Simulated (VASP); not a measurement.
# ZnCu: convergence, equation of state

ZnCu, Pm-3m (no. 221), 2 atoms in the cell. PBE with D3(BJ); PAW potentials Zn, Cu (PBE set). VASP 6.6.1.

Wanted: equilibrium volume within 0.2 %; bulk modulus within 1 %.

What the run is for: equation of state; Accuracy asked: standard.

The series start from Plane-wave cutoff (eV): 380; Smearing width (eV): 0.1; k-point mesh: 12 × 12 × 12; Volumes: 5 from 0.92 to 1.08; Precision mode (PREC): Accurate; Electronic threshold (eV): 1e-6; Aspherical gradient terms in the spheres (LASPH): yes. Each series keeps the choices made before it, and each single choice may use up half of a tolerance. Times cover all steps of a run.

## Plane-wave cutoff (eV)

| Plane-wave cutoff (eV) | Equilibrium volume (Å³/atom) | Bulk modulus (GPa) | Time (s) |
|---|---|---|---|
| 240 | 12.51 | 129.2 | 22 |
| 300 | 12.41 | 132.1 | 36 |
| 340 | 12.4 | 131.8 | 41 |
| 380 | 12.41 | 132.6 | 41 |
| 440 | 12.41 | 132.5 | 50 |
| 520 | 12.41 | 132.3 | 59 |
| 620 (reference) | 12.41 | 132.4 | 71 |

Chosen: 300, the loosest value from which every tighter one stays within half of the tolerance.

## Smearing width (eV)

| Smearing width (eV) | Equilibrium volume (Å³/atom) | Bulk modulus (GPa) | Time (s) |
|---|---|---|---|
| 0.4 | 12.41 | 132.1 | 37 |
| 0.3 | 12.41 | 132.2 | 35 |
| 0.2 | 12.41 | 132.3 | 34 |
| 0.15 | 12.41 | 132.2 | 35 |
| 0.1 | 12.41 | 132.1 | 36 |
| 0.05 (reference) | 12.41 | 132.4 | 35 |

Chosen: 0.4.

These runs use the 12 × 12 × 12 mesh.

## k-point mesh

| k-point mesh | Equilibrium volume (Å³/atom) | Bulk modulus (GPa) | Time (s) |
|---|---|---|---|
| 4 × 4 × 4 | 12.3 | 143.3 | 13 |
| 5 × 5 × 5 | 12.45 | 127.8 | 14 |
| 7 × 7 × 7 | 12.39 | 132.6 | 17 |
| 8 × 8 × 8 | 12.41 | 133 | 20 |
| 10 × 10 × 10 | 12.4 | 131.1 | 27 |
| 12 × 12 × 12 | 12.41 | 132.1 | 37 |
| 15 × 15 × 15 | 12.4 | 132.3 | 47 |
| 18 × 18 × 18 (reference) | 12.4 | 132.6 | 74 |

Chosen: 12 × 12 × 12.

## Volumes

| Volumes | Equilibrium volume (Å³/atom) | Bulk modulus (GPa) | Time (s) |
|---|---|---|---|
| 5 from 0.88 to 1.12 | 12.41 | 131.7 | 35 |
| 5 from 0.92 to 1.08 | 12.41 | 132.1 | 37 |
| 7 from 0.91 to 1.09 (reference) | 12.41 | 131.4 | 52 |

Chosen: 7 from 0.91 to 1.09; the one before it in the list is off by more than half of the tolerance.

## Precision mode (PREC)

| Precision mode (PREC) | Equilibrium volume (Å³/atom) | Bulk modulus (GPa) | Time (s) |
|---|---|---|---|
| SingleN | 12.83 | 104.3 | 30 |
| Normal | 12.39 | 137.1 | 28 |
| Accurate (reference) | 12.41 | 131.4 | 52 |

Chosen: Accurate; the one before it in the list is off by more than half of the tolerance.

## Electronic threshold (eV)

| Electronic threshold (eV) | Equilibrium volume (Å³/atom) | Bulk modulus (GPa) | Time (s) |
|---|---|---|---|
| 0.001 | 12.41 | 131.4 | 34 |
| 0.0001 | 12.41 | 131.4 | 35 |
| 1e-5 | 12.41 | 131.4 | 37 |
| 1e-6 | 12.41 | 131.4 | 52 |
| 1e-7 (reference) | 12.41 | 131.4 | 44 |

Chosen: 0.001.

## Aspherical gradient terms in the spheres (LASPH)

| Aspherical gradient terms in the spheres (LASPH) | Equilibrium volume (Å³/atom) | Bulk modulus (GPa) | Time (s) |
|---|---|---|---|
| yes | 12.41 | 131.4 | 34 |
| no | 12.41 | 131.4 | 29 |

Chosen: yes; no other choice that stays within half of the tolerance saves 30 % of the time.

## All choices together

| Input | Equilibrium volume (Å³/atom) | Bulk modulus (GPa) | Time (s) |
|---|---|---|---|
| the program's defaults (naive) | 12.46 | 138.2 | 4.2 |
| chosen settings | 12.41 | 131.4 | 34 |
| reference settings throughout | 12.4 | 132.5 | 198 |

The tolerance is met.

## The input

INCAR:
```
SYSTEM = ZnCu
GGA      = PE             ! functional
IVDW     = 12             ! dispersion correction
ISMEAR   = 1              ! smearing method
SIGMA    = 0.4            ! smearing width, eV
LWAVE    = .False.        ! write WAVECAR
LCHARG   = .False.        ! write CHGCAR
ISIF     = 2              ! what is computed and relaxed
NSW      = 0              ! ionic steps
PREC     = Accurate       ! precision mode
LASPH    = .True.         ! aspherical terms in the spheres
LREAL    = .False.        ! projectors in reciprocal space
ALGO     = Normal         ! electronic algorithm
EDIFF    = 0.001          ! SCF threshold, eV
NELM     = 120            ! most SCF steps
GGA_COMPAT= .False.      
ENCUT    = 300            ! plane-wave cutoff, eV
```

KPOINTS:
```
Automatic mesh
0
Gamma
  12 12 12
  0 0 0
```

POSCAR.step1:
```
ZnCu
1.0
    2.8538584591      0.0000000000      0.0000000000
    0.0000000000      2.8538584591      0.0000000000
    0.0000000000      0.0000000000      2.8538584591
Zn Cu
1 1
Direct
    0.5000000000      0.5000000000      0.5000000000
    0.0000000000      0.0000000000      0.0000000000
```

POSCAR.step2:
```
ZnCu
1.0
    2.8848810902      0.0000000000      0.0000000000
    0.0000000000      2.8848810902      0.0000000000
    0.0000000000      0.0000000000      2.8848810902
Zn Cu
1 1
Direct
    0.5000000000      0.5000000000      0.5000000000
    0.0000000000      0.0000000000      0.0000000000
```

POSCAR.step3:
```
ZnCu
1.0
    2.9152504913      0.0000000000      0.0000000000
    0.0000000000      2.9152504913      0.0000000000
    0.0000000000      0.0000000000      2.9152504913
Zn Cu
1 1
Direct
    0.5000000000      0.5000000000      0.5000000000
    0.0000000000      0.0000000000      0.0000000000
```

POSCAR.step4:
```
ZnCu
1.0
    2.9450000000      0.0000000000      0.0000000000
    0.0000000000      2.9450000000      0.0000000000
    0.0000000000      0.0000000000      2.9450000000
Zn Cu
1 1
Direct
    0.5000000000      0.5000000000      0.5000000000
    0.0000000000      0.0000000000      0.0000000000
```

POSCAR.step5:
```
ZnCu
1.0
    2.9741603123      0.0000000000      0.0000000000
    0.0000000000      2.9741603123      0.0000000000
    0.0000000000      0.0000000000      2.9741603123
Zn Cu
1 1
Direct
    0.5000000000      0.5000000000      0.5000000000
    0.0000000000      0.0000000000      0.0000000000
```

POSCAR.step6:
```
ZnCu
1.0
    3.0027597620      0.0000000000      0.0000000000
    0.0000000000      3.0027597620      0.0000000000
    0.0000000000      0.0000000000      3.0027597620
Zn Cu
1 1
Direct
    0.5000000000      0.5000000000      0.5000000000
    0.0000000000      0.0000000000      0.0000000000
```

POSCAR.step7:
```
ZnCu
1.0
    3.0308245641      0.0000000000      0.0000000000
    0.0000000000      3.0308245641      0.0000000000
    0.0000000000      0.0000000000      3.0308245641
Zn Cu
1 1
Direct
    0.5000000000      0.5000000000      0.5000000000
    0.0000000000      0.0000000000      0.0000000000
```

Commands (each step's output is kept before the next begins):
```
cat potpaw_PBE.64/Zn/POTCAR potpaw_PBE.64/Cu/POTCAR > POTCAR
cp POSCAR.step1 POSCAR
mpirun -np 1 vasp_std > vasp.out
cp POSCAR.step2 POSCAR
mpirun -np 1 vasp_std > vasp.out
cp POSCAR.step3 POSCAR
mpirun -np 1 vasp_std > vasp.out
cp POSCAR.step4 POSCAR
mpirun -np 1 vasp_std > vasp.out
cp POSCAR.step5 POSCAR
mpirun -np 1 vasp_std > vasp.out
cp POSCAR.step6 POSCAR
mpirun -np 1 vasp_std > vasp.out
cp POSCAR.step7 POSCAR
mpirun -np 1 vasp_std > vasp.out
```

The chosen input took VASP 6.6.1 34 s on 1 core (Intel Xeon 6975P-C (Granite Rapids)), a shared host.

## An input that fails: cutoff far too low

It runs to its end, but against the unchanged starting input it is off by 2.6 % in the equilibrium volume, 206 % in the bulk modulus.

Changes against the starting input:
```
(all steps)
- PREC = Accurate
- NELM = 120
- ENCUT = 380
+ PREC = Low
+ NELM = 66
+ ENCUT = 180
```
